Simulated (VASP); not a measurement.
# Ti3Nb (I4/mmm) in VASP: single point with r2SCAN

Aim: the single point of Ti3Nb with r2SCAN.

Everything below comes from runs of VASP 6.6.1. Logs are shortened: lines on timing, memory, paths and dates and some standing lists are left out, and cuts for length are marked.

## Step 1: The cell of the first run

Symmetry: I4/mmm, No. 139, tetragonal system. The conventional cell has a = 3.955 Å, b = 3.955 Å, c = 8.983 Å, α = 90.00°, β = 90.00°, γ = 90.00°. Ti (site symmetry -4m2) has 8 Ti at 2.80 to 2.99 Å and 4 Nb at 2.99 Å within 3.7 Å. Within 3.7 Å of Ti (site symmetry 4/mmm) lie 4 Nb at 2.80 Å and 8 Ti at 2.99 Å. Nb (site symmetry 4/mmm) has 12 Ti at 2.80 to 2.99 Å within 3.7 Å.

## Step 2: Single point, r2SCAN

POSCAR

```
Ti3Nb
1.0
   -1.9775710000      1.9775710000      4.4915120000
    1.9775710000     -1.9775710000      4.4915120000
    1.9775710000      1.9775710000     -4.4915120000
Ti Nb
3 1
Direct
    0.7500000000      0.2500000000      0.5000000000
    0.2500000000      0.7500000000      0.5000000000
    0.5000000000      0.5000000000      0.0000000000
    0.0000000000      0.0000000000      0.0000000000
```

INCAR.step1

```
PREC = Accurate
ENCUT = 520
ISMEAR = 0
SIGMA = 0.05
LREAL = F
LASPH = T
NELM = 60
NBANDS = 32
GGA = PE
ALGO = Normal
EDIFF = 1E-4
LWAVE = T
LCHARG = F
```

INCAR.step2

```
PREC = Accurate
ENCUT = 520
EDIFF = 1E-7
ISMEAR = 0
SIGMA = 0.05
LREAL = F
LASPH = T
NELM = 60
ALGO = Normal
ISIF = 2
LWAVE = F
LCHARG = F
METAGGA = R2SCAN
LMIXTAU = T
NBANDS = 32
ISTART = 1
```

KPOINTS

```
regular mesh
0
Gamma
  14 14 14
```

Potentials or basis: VASP PAW PBE potentials, release 64 (Ti_sv, Nb_sv).

Launch:

```console
$ cat potpaw_PBE.64/Ti_sv/POTCAR potpaw_PBE.64/Nb_sv/POTCAR > POTCAR
$ cp INCAR.step1 INCAR
$ mpirun -np 1 vasp_std > vasp.out
$ cp INCAR.step2 INCAR
$ mpirun -np 1 vasp_std > vasp.out
```

OUTCAR:

```text
PREC = Accurate
   ENCUT = 520
   EDIFF = 1E-7
   ISMEAR = 0
   LREAL = F
   LASPH = T
   NELM = 60
   ISIF = 2
   METAGGA = R2SCAN
   ISTART = 1

 ion  position               nearest neighbor table
   1  0.750  0.250  0.500-   2 2.80   2 2.80   2 2.80   2 2.80
   2  0.250  0.750  0.500-   1 2.80   1 2.80   1 2.80   1 2.80
   3  0.500  0.500  0.000-   4 2.80   4 2.80   4 2.80   4 2.80
   4  0.000  0.000  0.000-   3 2.80   3 2.80   3 2.80   3 2.80

  LATTYP: Found a body centered tetragonal cell.
 ALAT       =     3.9551420000
 C/A-ratio  =     2.2712266715

  Lattice vectors:

 A1 = (  -1.9775710000,   1.9775710000,   4.4915120000)
 A2 = (   1.9775710000,  -1.9775710000,   4.4915120000)
 A3 = (   1.9775710000,   1.9775710000,  -4.4915120000)

Analysis of symmetry for initial positions (statically):
=====================================================================
 Subroutine PRICEL returns:
 Original cell was already a primitive cell.

 Routine SETGRP: Setting up the symmetry group for a
 body centered tetragonal supercell.

 Subroutine GETGRP returns: Found 16 space group operations
 (whereof 16 operations were pure point group operations)
 out of a pool of 16 trial point group operations.

The static configuration has the point symmetry D_4h.

Analysis of symmetry for dynamics (positions and initial velocities):
=====================================================================
 Subroutine PRICEL returns:
 Original cell was already a primitive cell.

 Routine SETGRP: Setting up the symmetry group for a
 body centered tetragonal supercell.

 Subroutine GETGRP returns: Found 16 space group operations
 (whereof 16 operations were pure point group operations)
 out of a pool of 16 trial point group operations.

The dynamic configuration has the point symmetry D_4h.

 Subroutine INISYM returns: Found 16 space group operations
 (whereof 16 operations are pure point group operations),
 and found     1 'primitive' translations

----------------------------------------------------------------------------------------

                                     Primitive cell

  volume of cell :      70.2614

  direct lattice vectors                    reciprocal lattice vectors
    -1.977571000  1.977571000  4.491512000     0.000000000  0.252835423  0.111321087
     1.977571000 -1.977571000  4.491512000     0.252835423  0.000000000  0.111321087
     1.977571000  1.977571000 -4.491512000     0.252835423  0.252835423  0.000000000

  length of vectors
     5.291054164  5.291054164  5.291054164     0.276257372  0.276257372  0.357563284

  position of ions in fractional coordinates (direct lattice)
     0.750000000  0.250000000  0.500000000
     0.250000000  0.750000000  0.500000000
     0.500000000  0.500000000  0.000000000
     0.000000000  0.000000000  0.000000000

  ion indices of the primitive-cell ions
   primitive index   ion index
                 1           1
                 2           2
                 3           3
                 4           4

----------------------------------------------------------------------------------------

 KPOINTS: regular mesh

Automatic generation of k-mesh.
 Grid dimensions read from file:
 generate k-points for:   14   14   14

 Generating k-lattice:

  Cartesian coordinates                     Fractional coordinates (reciprocal lattice)
     0.000000000  0.018059673  0.007951506     0.071428571  0.000000000  0.000000000
     0.018059673  0.000000000  0.007951506     0.000000000  0.071428571  0.000000000
     0.018059673  0.018059673  0.000000000     0.000000000  0.000000000  0.071428571

  Length of vectors
     0.019732669  0.019732669  0.025540235

  Shift w.r.t. Gamma in fractional coordinates (k-lattice)
     0.000000000  0.000000000  0.000000000

 Subroutine IBZKPT returns following result:
 ===========================================

 Found    244 irreducible k-points:

 Following reciprocal coordinates:
            Coordinates               Weight
  0.000000  0.000000  0.000000      1.000000
  0.071429  0.000000  0.000000      8.000000
  0.142857  0.000000 -0.000000      8.000000
  0.214286  0.000000 -0.000000      8.000000
  0.285714  0.000000  0.000000      8.000000
  0.357143 -0.000000  0.000000      8.000000
[... 16 lines left out ...]
  0.214286  0.142857 -0.000000     16.000000
  0.285714  0.142857 -0.000000     16.000000
 [... further k-points ...]
   k-points           NKPTS =    244   k-points in BZ     NKDIM =    244   number of bands    NBANDS=     32
   number of dos      NEDOS =    301   number of ions     NIONS =      4
   total plane-waves  NPLWV =  64000
   dimension x,y,z NGX =    40 NGY =   40 NGZ =   40
   dimension x,y,z NGXF=    80 NGYF=   80 NGZF=   80
   ions per type =               3   1
   NGX,Y,Z   is equivalent  to a cutoff of  12.57, 12.57, 12.57 a.u.
   NGXF,Y,Z  is equivalent  to a cutoff of  25.14, 25.14, 25.14 a.u.
 SYSTEM =  unknown system
   PREC   = accura    normal or accurate (medium, high low for compatibility)
   ISTART =      1    job   : 0-new  1-cont  2-samecut
   ICHARG =      0    charge: 1-file 2-atom 10-const
   ISPIN  =      1    spin polarized calculation?
   LNONCOLLINEAR =      F non collinear calculations
   LSORBIT =      F    spin-orbit coupling
   LASPH  =      T    aspherical Exc in radial PAW
   ENCUT  =  520.0 eV  38.22 Ry    6.18 a.u.   9.84  9.84  9.84*2*pi/ulx,y,z
   NELM   =     60;   NELMIN=  2; NELMDL=  0     # of ELM steps
   EDIFF  = 0.1E-06   stopping-criterion for ELM
   LREAL  =      F    real-space projection
   EDIFFG = 0.1E-05   stopping-criterion for IOM
   NSW    =      0    number of steps for IOM
   IBRION =     -1    ionic relax: 0-MD 1-quasi-New 2-CG
   NFREE  =      0    steps in history (QN), initial steepest desc. (CG)
   ISIF   =      2    stress and relaxation
   ISYM   =      2    0-nonsym 1-usesym 2-fastsym
   POTIM  = 0.5000    time-step for ionic-motion
   TEBEG  =    0.0;   TEEND  =   0.0 temperature during run
   PSTRESS=    0.0 pullay stress
   NELECT =      49.0000    total number of electrons
   NUPDOWN=      -1.0000    fix difference up-down
   EMIN   =  10.00;   EMAX   =-10.00  energy-range for DOS
   EFERMI =   0.00;   METHOD = LEGACY
   ISMEAR =     0;   SIGMA  =   0.05  broadening in eV -4-tet -1-fermi 0-gaus
   EFERMI_NEDOS =   21; number of points for ismear=-14 and -15
   IALGO  =     38    algorithm
   IMIX   =      4    mixing-type and parameters
     AMIX     =   0.40;   BMIX     =  1.00
     AMIX_MAG =   1.60;   BMIX_MAG =  1.00
  volume/ion in A,a.u.               =      17.57       118.54
  Fermi-wavevector in a.u.,A,eV,Ry     =   1.451782  2.743469 28.676588  2.107670
  Thomas-Fermi vector in A             =   2.569239
   LORBIT       =      0    0 simple, 1 ext, 2 COOP (PROOUT), +10 PAW based schemes
   METAGGA = R2SCAN    functional components
   LHFCALC =     F    Hartree Fock is set to
   AEXX    =    0.0000 exact exchange contribution
   IVDW    =     0    specifies the selected vdW correction
   LEPSILON=     F    determine dielectric tensor
   LRPA    =     F    only Hartree local field effects (RPA)
 non-spin polarized calculation
 Gauss-broadening in eV      SIGMA  =   0.05
  energy-cutoff  :      520.00
  volume of cell :       70.26
 maximum number of plane-waves:      1929
   NGX = 19   NGY = 19   NGZ = 19

 number of electron      48.9999998 magnetization

 Free energy of the ion-electron system (eV)
  ---------------------------------------------------
  ext. energy  EPLUGINS =         0.00000000
  ---------------------------------------------------
  free energy    TOTEN  =       -63.33753664 eV

  energy without entropy =      -63.32965867  energy(sigma->0) =      -63.33359766

 E-fermi :   8.9949     XC(G=0): -12.7141

 val. band max:        8.9929374674   @ k =   0.4286   0.4286  -0.0000
 cond. band min:       8.9952969547   @ k =  -0.4286   0.4286   0.2857
 fundamental gap:      0.0023594873
 Fermi energy:         8.9949147742

 k-point     1 :       0.0000    0.0000    0.0000
  band No.  band energies     occupation
      1     -50.0648      2.00000
      2     -49.9201      2.00000
      3     -49.9010      2.00000
      4     -47.0797      2.00000
      5     -25.4384      2.00000
      6     -25.4384      2.00000
[... 24 lines left out ...]
     31      11.0779      0.00000
     32      11.3274      0.00000

 k-point     2 :       0.0714    0.0000    0.0000
  band No.  band energies     occupation
      1     -50.0627      2.00000
      2     -49.9217      2.00000
      3     -49.9012      2.00000
      4     -47.0798      2.00000
      5     -25.4380      2.00000
      6     -25.4336      2.00000
[... 24 lines left out ...]
     31      11.1385      0.00000
     32      11.3955      0.00000

 k-point     3 :       0.1429    0.0000   -0.0000
  band No.  band energies     occupation
      1     -50.0567      2.00000
      2     -49.9265      2.00000
      3     -49.9017      2.00000
      4     -47.0804      2.00000
      5     -25.4335      2.00000
      6     -25.4196      2.00000
[... 24 lines left out ...]
     31      11.2765      0.00000
     32      11.5582      0.00000

 k-point     4 :       0.2143    0.0000   -0.0000
  band No.  band energies     occupation
      1     -50.0472      2.00000
      2     -49.9342      2.00000
      3     -49.9025      2.00000
      4     -47.0811      2.00000
      5     -25.4209      2.00000
      6     -25.3968      2.00000
[... 654 lines left out ...]
     31      11.3817      0.00000
     32      11.6706      0.00000

 k-point    23 :       0.2143    0.1429   -0.0000
  band No.  band energies     occupation
      1     -50.0393      2.00000
      2     -49.9391      2.00000
      3     -49.9047      2.00000
      4     -47.0816      2.00000
      5     -25.4766      2.00000
      6     -25.3362      2.00000
[... 24 lines left out ...]
     31      11.2968      0.00000
     32      11.5453      0.00000

 k-point    24 :       0.2857    0.1429   -0.0000
  band No.  band energies     occupation
      1     -50.0278      2.00000
      2     -49.9486      2.00000
      3     -49.9058      2.00000
      4     -47.0821      2.00000
      5     -25.4688      2.00000
      6     -25.3273      2.00000
[... 24 lines left out ...]
     31      11.2469      0.00000
     32      11.3892      0.00000

 [... further k-points ...]

------------------------ aborting loop because EDIFF is reached ----------------------------------------

  FORCE on cell =-STRESS in cart. coord.  units (eV):
  Direction    XX          YY          ZZ          XY          YZ          ZX
  --------------------------------------------------------------------------------------
  -------------------------------------------------------------------------------------
  Total       -0.1400245     -0.1400245     -0.5664837      0.0000000     -0.0000000      0.0000000
  in kB       -3.1929930     -3.1929930    -12.9175836      0.0000000     -0.0000000      0.0000000
  external PRESSURE =      -6.4345232 kB  Pullay stress =       0.0000000 kB

 VOLUME and BASIS-vectors are now :
 -----------------------------------------------------------------------------
  energy-cutoff  :      520.00
  volume of cell :       70.26
      direct lattice vectors                 reciprocal lattice vectors
    -1.977571000  1.977571000  4.491512000     0.000000000  0.252835423  0.111321087
     1.977571000 -1.977571000  4.491512000     0.252835423  0.000000000  0.111321087
     1.977571000  1.977571000 -4.491512000     0.252835423  0.252835423  0.000000000

 POSITION                                       TOTAL-FORCE (eV/Angst)
 -----------------------------------------------------------------------------------
      0.00000      1.97757      2.24576        -0.000000     -0.000000      0.000000
      1.97757      0.00000      2.24576         0.000000     -0.000000     -0.000000
      0.00000      0.00000      4.49151        -0.000000      0.000000     -0.000000
      0.00000      0.00000      0.00000        -0.000000      0.000000     -0.000000
 -----------------------------------------------------------------------------------
    total drift:                               -0.000000     -0.000000      0.000000

  FREE ENERGIE OF THE ION-ELECTRON SYSTEM (eV)
  ---------------------------------------------------
  free  energy   TOTEN  =       -63.3375366438 eV

  energy  without entropy=      -63.3296586726  energy(sigma->0) =      -63.33359766
```

Run time: 1.8 h. Hardware: 1 thread of Oxide Virtual Turin-like, shared host; peak memory 0.57 GiB.

Results:

```
Free energy            : -63.3375 eV
Pressure               : -0.6 GPa
Band gap on the k mesh : zero (an odd number of electrons rules out a gap without spin polarisation)
```

Stress tensor (GPa, compression positive):
```
-0.32  0.00  0.00
 0.00 -0.32  0.00
 0.00  0.00 -1.29
```

Caveat: the PAW data sets were made with another functional, which shifts forces and pressure a little.
